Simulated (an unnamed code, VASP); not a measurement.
# Cross-check of TiFe between VASP and the unnamed code, part 2 of 2

Aim: how closely do two programs agree when they are given the same cell, functional and k mesh?  The cell comes out of the VASP series on this material, whose earlier steps may have relaxed, scaled or displaced it; both programs get it as it stands.

VASP 6.6.1 and the unnamed code.

So far: The starting structure; VASP: relaxation of cell and atoms, r2SCAN with rVV10.

### 3. The unnamed code: relaxation of cell and atoms, r2SCAN with rVV10

Level of this step: the unnamed code beside VASP: Kohn-Sham DFT, plane waves, r2SCAN with rVV10 (unnamed code).

The unnamed code runs on its default PAW (the set named soft_2) files.

The same cell, functional, mesh and smearing now go to the unnamed code, which takes its cutoff from its data sets.

Contents of input.yaml:

```yaml
crystal:
  lattice:
    - [2.932761427, 0.0, 0.0]
    - [0.0, 2.932761427, 0.0]
    - [0.0, 0.0, 2.932761427]
  atoms:
    - { symbol: Fe, position: [0.0, 0.0, 0.0], spin: 3.0 }
    - { symbol: Ti, position: [0.5, 0.5, 0.5], spin: 1.0 }
hamiltonian:
  xc: r2scan
  pseudopotentials: { kind: paw }
  dispersion: rvv10
magnetization:
  spin_polarized: true
kpoints:
  mp_grid: { grid: [10, 10, 10] }
scf:
  occupations: { method: methfessel_paxton, width: 0.1 }
relax:
  f_tol: 0.01
  max_steps: 60
  cell: { stress_tol: 0.05 }
output:
  forces: true
  stress: true
```

On the command line:

```sh
> dft run input.yaml --threads 4 --pin off --max-ram 9216MiB --backend cpu --events-out ev --progress --plain --runs-dir out
```

Numbers of over 12 decimals in the logs are rounded to 6 here.

The program printed:

```text
Engine: dft, aarch64-unknown-linux-gnu
Pseudopotentials: kind: paw
Pseudopotential: Fe, paw, valence charge 16, recommended cutoff 500 eV (meta_gga), Fe.paw
Pseudopotential: Ti, paw, valence charge 12, recommended cutoff 500 eV (meta_gga), Ti.paw
Functional definition: r2SCAN+rVV10
  parameter k0 = 0.174
  parameter k1 = 0.065
  parameter a1 = 4.9479
  exchange = r2scan_x(k0 = k0, k1 = k1, a1 = a1)
  correlation = r2scan_c + rvv10(11.95, 0.0093)
Crystal: 2 atoms, lattice volume = 25.225 Å³
Basis set: ecut = 500 eV, 619 PW (Γ), exchange–correlation on 96×96×96 points (64 copies of the dense FFT grid, shifted against one another)
Bands: 20, of which v1, the nominal top of the filled ones, is band 14 counted from 1 (13 counted from 0)
Symmetry: 48 space group operations
Space group: Pm-3m (ITA 221), of the structure as read, at distance tolerance 2.9e-5 Å
Magnetic group: BNS 221.92 (UNI 1594), of the structure as read, at distance tolerance 2.9e-5 Å
k-points: 56 of 1000
Non-local potential: Fe, projectors of the file, l = 0: 3, l = 1: 2, l = 2: 3, l = 3: 1
Non-local potential: Ti, projectors of the file, l = 0: 3, l = 1: 2, l = 2: 3, l = 3: 1
PAW form: soft (Blöchl's): semilocal exchange-correlation on the pseudo side does not see the compensation charge
rVV10 density: all electrons in the spheres
PAW frozen core: Fe, regenerated for the run's functional (the file was generated under x = pbe(κ = 0.804, μ = 0.219515), c = pbe(β = 0.066725))
PAW frozen core: Ti, regenerated for the run's functional (the file was generated under x = pbe(κ = 0.804, μ = 0.219515), c = pbe(β = 0.066725))
PAW one-centre angular grid: Fe, 590 points (default); XC on 160 Gauss nodes
PAW one-centre angular grid: Ti, 590 points (default); XC on 160 Gauss nodes
Initial density: superposition of atomic densities (chi_scale 0.1, normalization cell)
Starting moments: Σ|m| = 4 μB on 2 of 2 sites
Initial wavefunctions: pseudopotential atomic-orbital guess
Functional: x = r2scan, c = r2scan + rvv10(b = 11.95, C = 0.0093); τ floored in thin density (d = 2e-4 eV/Å³)
SCF iter   1: F=—  HF=-6987.710783 eV  |F-HF|=—  |Δ(HF+E_count)|=         —  Δρ=8.91e-2 (↑8.91e-2 ↓4.07e-2)  dr2=1.98e0  dr2_τ=3.63e-2  dr2_m=5.45e-1  M=2.461 μB ∫|m|=2.649 μB  β_m=0.78  ethr=3.10e-3  ⟨swp⟩=3.8  Hψ=8444  notcnv=0
Mixer restart at iter 1: flushing history
preconditioner: auto → none  [metal: Δε(μ)=0.040 eV  Ē_g=6.460 eV  σ=0.100 eV  W_gap=0.22  n_scr=6 (ndim 8)  ℏωp=25.6 eV  f_vac=0.000  D(μ)=2.72/eV (n_scr^D=32)  sad-step TF]
SCF iter   2: F=—  HF=-6987.463609 eV  |F-HF|=—  |Δ(HF+E_count)|=   2.47e-1  Δρ=4.25e-2 (↑4.25e-2 ↓2.15e-2)  dr2=7.44e-1  dr2_τ=7.44e-3  dr2_m=1.08e-1  M=2.029 μB ∫|m|=2.675 μB  β_m=1.00  ethr=3.10e-3  ⟨swp⟩=2.8  Hψ=4423  notcnv=0  defer=78  κ⁻¹=1.0e0(r=1)
SCF iter   3: F=—  HF=-6987.846993 eV  |F-HF|=—  |Δ(HF+E_count)|=   3.83e-1  Δρ=1.35e-2 (↑1.35e-2 ↓1.01e-2)  dr2=6.29e-2  dr2_τ=2.26e-3  dr2_m=8.72e-3  M=1.649 μB ∫|m|=2.893 μB  β_m=1.00  ethr=2.66e-3  ⟨swp⟩=2.3  Hψ=3693  notcnv=0  defer=80  κ⁻¹=4.2e-1(r=2)
SCF iter   4: F=—  HF=-6988.959557 eV  |F-HF|=—  |Δ(HF+E_count)|=         —  Δρ=6.01e-2 (↑6.01e-2 ↓4.55e-2)  dr2=1.09e-1  dr2_τ=1.28e-2  dr2_m=5.75e-1  M=0.527 μB ∫|m|=2.865 μB  β_m=1.00  ethr=2.25e-4  ⟨swp⟩=2.3  Hψ=4024  notcnv=0  defer=90
Mixer restart at iter 4: flushing history
SCF iter   5: F=—  HF=-6989.171832 eV  |F-HF|=—  |Δ(HF+E_count)|=   2.12e-1  Δρ=5.48e-2 (↑4.67e-2 ↓5.48e-2)  dr2=2.17e0  dr2_τ=6.54e-3  dr2_m=8.93e-3  M=0.506 μB ∫|m|=2.771 μB  β_m=1.00  ethr=1.79e-4  ⟨swp⟩=2.9  Hψ=4964  notcnv=0  defer=91
SCF iter   6: F=—  HF=-6989.151440 eV  |F-HF|=—  |Δ(HF+E_count)|=   2.04e-2  Δρ=3.80e-2 (↑3.80e-2 ↓1.22e-2)  dr2=4.65e-1  dr2_τ=5.28e-3  dr2_m=5.56e-2  M=0.374 μB ∫|m|=2.635 μB  β_m=1.00  ethr=1.79e-4  ⟨swp⟩=3.1  Hψ=5794  notcnv=0  defer=122  κ⁻¹=1.0e0(r=1)
SCF iter   7: F=—  HF=-6989.056925 eV  |F-HF|=—  |Δ(HF+E_count)|=   9.45e-2  Δρ=5.96e-3 (↑3.25e-3 ↓5.96e-3)  dr2=9.06e-3  dr2_τ=1.81e-4  dr2_m=3.23e-3  M=0.401 μB ∫|m|=2.619 μB  β_m=1.00  ethr=1.79e-4  ⟨swp⟩=2.1  Hψ=4984  notcnv=0  defer=120  κ⁻¹=4.1e-3(r=2)
SCF iter   8: F=—  HF=-6989.338723 eV  |F-HF|=—  |Δ(HF+E_count)|=         —  Δρ=6.39e-2 (↑6.39e-2 ↓5.42e-2)  dr2=2.39e-2  dr2_τ=1.27e-2  dr2_m=7.90e-1  M=0.021 μB ∫|m|=1.629 μB  β_m=1.00  ethr=3.24e-5  ⟨swp⟩=1.6  Hψ=2809  notcnv=0  defer=117
Mixer restart at iter 8: flushing history
SCF iter   9: F=—  HF=-6989.172987 eV  |F-HF|=—  |Δ(HF+E_count)|=   1.66e-1  Δρ=2.57e-2 (↑1.92e-2 ↓2.57e-2)  dr2=4.18e-1  dr2_τ=1.17e-3  dr2_m=3.11e-3  M=0.058 μB ∫|m|=1.545 μB  β_m=0.30  ethr=1.79e-4  ⟨swp⟩=2.5  Hψ=4499  notcnv=0  defer=117
SCF iter  10: F=—  HF=-6989.154902 eV  |F-HF|=—  |Δ(HF+E_count)|=   1.81e-2  Δρ=2.02e-2 (↑2.02e-2 ↓3.69e-3)  dr2=1.11e-1  dr2_τ=1.16e-3  dr2_m=1.82e-2  M=0.020 μB ∫|m|=1.451 μB  β_m=1.00  ethr=1.79e-4  ⟨swp⟩=2.6  Hψ=5296  notcnv=0  defer=119  κ⁻¹=1.0e0(r=1)
SCF iter  11: F=—  HF=-6989.139338 eV  |F-HF|=—  |Δ(HF+E_count)|=   1.56e-2  Δρ=5.59e-3 (↑5.38e-3 ↓5.59e-3)  dr2=2.38e-4  dr2_τ=1.55e-4  dr2_m=6.90e-3  M=0.029 μB ∫|m|=1.376 μB  β_m=0.94  ethr=1.79e-4  ⟨swp⟩=2.0  Hψ=4022  notcnv=0  defer=119  κ⁻¹=2.2e-3(r=2)
[...]
SCF iter  62: F=-6989.161623 eV  HF=-6989.161623 eV  |F-HF|=5.10e-8  |Δ(HF+E_count)|=   5.25e-7  S|Δr|=    0.00e0  Δρ=3.04e-6 (↑3.04e-6 ↓2.82e-6)  dr2=4.38e-10  dr2_τ=9.22e-11  dr2_m=1.71e-9  M=0.000 μB ∫|m|=0.002 μB  β_m=1.20  ethr=2.10e-11  ⟨swp⟩=4.3  Hψ=6773  notcnv=0  κ⁻¹=2.9e-5(r=8)
iter 63 did not close the SCF: its close was put off for a magnetic moment that had not settled (scf_convergence_deferred on its scf_iter line)
SCF iter  63: F=-6989.161623 eV  HF=-6989.161623 eV  |F-HF|=3.59e-8  |Δ(HF+E_count)|=   5.05e-8  S|Δr|=    0.00e0  Δρ=1.61e-6 (↑1.58e-6 ↓1.61e-6)  dr2=1.52e-10  dr2_τ=1.90e-11  dr2_m=4.74e-10  M=0.000 μB ∫|m|=0.001 μB  β_m=1.20  ethr=1.56e-12  ⟨swp⟩=1.0  Hψ=6982  notcnv=0  κ⁻¹=8.8e-6(r=8)
iter 64 did not close the SCF: its close was put off for a magnetic moment that had not settled (scf_convergence_deferred on its scf_iter line)
SCF iter  64: F=-6989.161623 eV  HF=-6989.161623 eV  |F-HF|=1.12e-8  |Δ(HF+E_count)|=   4.90e-8  S|Δr|=    0.00e0  Δρ=6.84e-7 (↑6.84e-7 ↓5.86e-7)  dr2=2.50e-11  dr2_τ=3.64e-12  dr2_m=7.17e-11  M=0.000 μB ∫|m|=0.001 μB  β_m=1.20  ethr=1.00e-12  ⟨swp⟩=1.0  Hψ=6981  notcnv=0  κ⁻¹=3.5e-6(r=8)
iter 65 did not close the SCF: its close was put off for a magnetic moment that had not settled (scf_convergence_deferred on its scf_iter line)
SCF iter  65: F=-6989.161623 eV  HF=-6989.161623 eV  |F-HF|=1.50e-9  |Δ(HF+E_count)|=   1.47e-8  S|Δr|=    0.00e0  Δρ=5.42e-7 (↑5.42e-7 ↓4.49e-7)  dr2=3.04e-12  dr2_τ=1.19e-12  dr2_m=5.58e-11  M=0.000 μB ∫|m|=0.000 μB  β_m=1.20  ethr=1.00e-12  ⟨swp⟩=1.0  Hψ=6524  notcnv=0  κ⁻¹=2.0e-6(r=8)
SCF iter  66: F=-6989.161623 eV  HF=-6989.161623 eV  |F-HF|=5.53e-10  |Δ(HF+E_count)|=   3.08e-9  S|Δr|=    0.00e0  Δρ=2.66e-7 (↑2.66e-7 ↓1.84e-7)  dr2=2.05e-12  dr2_τ=1.94e-13  dr2_m=1.01e-11  M=0.000 μB ∫|m|=0.000 μB  ethr=1.00e-12  ⟨swp⟩=1.0  Hψ=6538  notcnv=0
WARN: the starting moments were not kept: the SCF closed with an absolute magnetisation of 2.1e-4 μB, where they sum to 4 μB in size (2 sites). That is at most 0.1 of that sum. Measured as dr2_m measures the in/out step, that magnetisation stands 2.1e-8 eV from none, at or under the dr2_threshold of 1.0e-7 eV: it is no larger than a step whose dr2_m would equal this threshold. The system may hold no moment; this SCF  [...]
SCF 1 converged in 66 iterations: F = -6989.161623 eV  dr2 = 2.05e-12
  greatest PAW one-centre occupation: 1.001 electrons in one spin orbital (limit 2), on the Fe atom at site 0 (counted from 0), in its partial waves of l = 1
relax step   1: F+E_penalty+E_count = -6989.16162293 eV  Δ(F+E_penalty+E_count) = +0.000e0 eV  max|allowed force component| = 2.110e-29 eV/Å  Δτ_max = 0.0000 Å  P = -0.511 GPa  Ω = 25.225 Å³  (66 SCF iters, dr2 threshold 1.00e-7 eV, accepted)
[...]
relax step   2: F+E_penalty+E_count = -6989.16176031 eV  Δ(F+E_penalty+E_count) = -1.374e-4 eV  max|allowed force component| = 4.832e-30 eV/Å  Δτ_max = 0.0000 Å  P = -0.025 GPa  Ω = 25.166 Å³  energy of the carried Pulay correction = +3.821e-5 eV  (9 SCF iters, dr2 threshold 2.00e-7 eV, accepted)
[...]
relax step   3: F+E_penalty+E_count = -6989.16172531 eV  Δ(F+E_penalty+E_count) = +3.501e-5 eV  max|allowed force component| = 6.081e-30 eV/Å  Δτ_max = 0.0000 Å  P = -0.026 GPa  Ω = 25.166 Å³  stress off target by 2.62e-2 GPa  SCF on the basis re-selected at this cell (its energy is not comparable with the rows above)  (10 SCF iters)
basis re-selected at this cell: Δ(F+E_penalty+E_count) = +3.501e-5 eV, ΔP = -0.001 GPa vs the last step (what re-selecting the basis moved, of the pressure what is left beyond the Pulay correction that the steps carried, after the strain that the cell walked since its last selection, with what the two solves' SCF thresholds leave and, on support functions, any second-order correction that the steps lacked; it is no m [...]
SCF converged after 10 iterations
Stability not checked: this state was not tested for a lower state beside it, because cold or Methfessel-Paxton smearing, or corrected tetrahedra, fill the levels in a way that the test cannot read (fill_not_monotonic; see scf.lower_state_search)
Magnetization: 0.0000 μB (14.0000 up, 14.0000 down)
Absolute magnetization: 0.0000 μB (∫|ρ↑−ρ↓|, with the PAW one-centre terms)
Spin contamination: 0.0000 ħ² per cell (⟨S²⟩ above its minimum at these occupations)
Per-site moments (μB) at R_I (Å): [(-1.5638529741202617e-5, 1.046867), (1.2337191959139618e-5, 1.046867)]
Free energy (F): -6989.161725 eV
Harris-Foulkes:  -6989.161725 eV  (|F-HF|=5.46e-12)
Internal energy: -6989.160720 eV  (E = F + TS)
E sigma→0 (E₀):  -6989.161474 eV
Entropy (-TS):   -0.001006 eV (-0.503 meV/atom)
Fermi energy:    17.923300 eV
--- Per-component energies (eV) ---
  E_band       = -363.976361
  E_kinetic    = 631.136519
  E_local      = -2876.683065  (includes V_loc(G=0)·N_el)
  E_nonlocal   = 221.547864
  E_hartree    = 1220.121500
  E_xc         = -207.514717
  E_vxc        = -304.881712  (∫ρ·V_xc dr)
  E_paw        = -2432.278488  (= ΣΔE_a)
  E_vpaw       = -496.932943  (= ΣTr[D̂ρ^β])
  E_aug_tail   = 0.000180  (compensation charges beyond the density's cutoff)
  E_vtau       = 21.593909  (kinetic-family band-sum trace: ∫τ·v_τ [+ j·A + Jᵃ·Aᵃ] dr)
  E_ewald      = -3544.947580
  E_core_change = -0.542932  (= ΣΔE_core)
  E_smearing   = -0.001006  (= −TS)
  E_closure    = -0.000000  (closes the sum)
  Σ components = -6989.161725   (vs F -6989.161725, Δ=0.00e0)
--- Forces (eV/Å), atoms counted from 1 ---
  atom   1  Fe    -0.00000000    -0.00000000    -0.00000000
  atom   2  Ti     0.00000000     0.00000000     0.00000000
  max |Σ_I F_I| component: 1.10e-29 eV/Å
--- Stress (GPa, compression-positive) ---
       -0.026175       0.000000      -0.000000
        0.000000      -0.026175       0.000000
       -0.000000       0.000000      -0.026175
  P = ⅓ Tr σ = -0.0262 GPa (-0.262 kbar)
--- Relaxed structure (2 steps of the walk, 2 accepted, 1 SCFs on fresh bases) ---
  F+E_penalty+E_count = -6989.16172531 eV   max|allowed force component| = 6.081e-30 eV/Å   (the final SCF, on the basis selected at the relaxed cell)
  cell:  # Å, volume = 25.1658 Å³
    - [2.930467, 0, 0]
    - [0.0, 2.930467, 0.0]
    - [0, 0.0, 2.930467]
  atoms:
    - { symbol: Fe, position: [0, 0, 0] }
    - { symbol: Ti, position: [0.5, 0.5, 0.5] }
```

The job ended after 36 s (4 threads of Arm Neoverse N1, shared host; peak memory 0.46 GiB).

### 4. Differences

Known differences besides the PAW data sets themselves: VASP keeps PBE cores, the unnamed code makes them for the functional; both relaxations stop at a tolerance, which leaves soft axes loose, and VASP keeps its plane-wave basis; the data sets hold 28 valence electrons in the unnamed code (default PAW (the set named soft_2) files) and 20 in VASP; the cutoff is 500 eV in the unnamed code and 450 eV in VASP; the unnamed code adds a Pulay correction to the stress that steers its cell, VASP none. Total energies have different zeros and are not compared.

The two programs side by side:

```tsv
quantity	unnamed code	VASP	difference
volume (Å³)	25.17	25.22	-0.23 %
edge a after relaxation, in the typed setting (Å)	2.930	2.933	-0.08 %
```

The walks stopped with -0.03 GPa left in the unnamed code and -0.08 GPa in VASP; each walk ends within a tolerance, so the volume difference is uncertain by about these residues over the bulk modulus, most in soft cells.

### 5. What came out

```
difference in volume (relaxation of cell and atoms, r2SCAN with rVV10) : -0.23 %
```

The difference in volume is -0.23 % (relaxation of cell and atoms, r2SCAN with rVV10), within the 1.2 % picked in this series as the mark of a large difference, as far as the stopping tolerances let one tell. Differences of this kind measure data sets and numerical settings, not the functional's error against experiment.

[Lines on the potential files, build, host, timing and source positions are cut from VASP's logs without a mark.]

[Logs are printed without paths, hosts, clocks, repeated set-up lines and the standing remarks that a program may print on its own settings, such as how far it seeks lower states.]

[Hosts, paths, dates, database ids (printed as entryN), source tags and the programs' standing remarks are cut or masked in the printed files.]
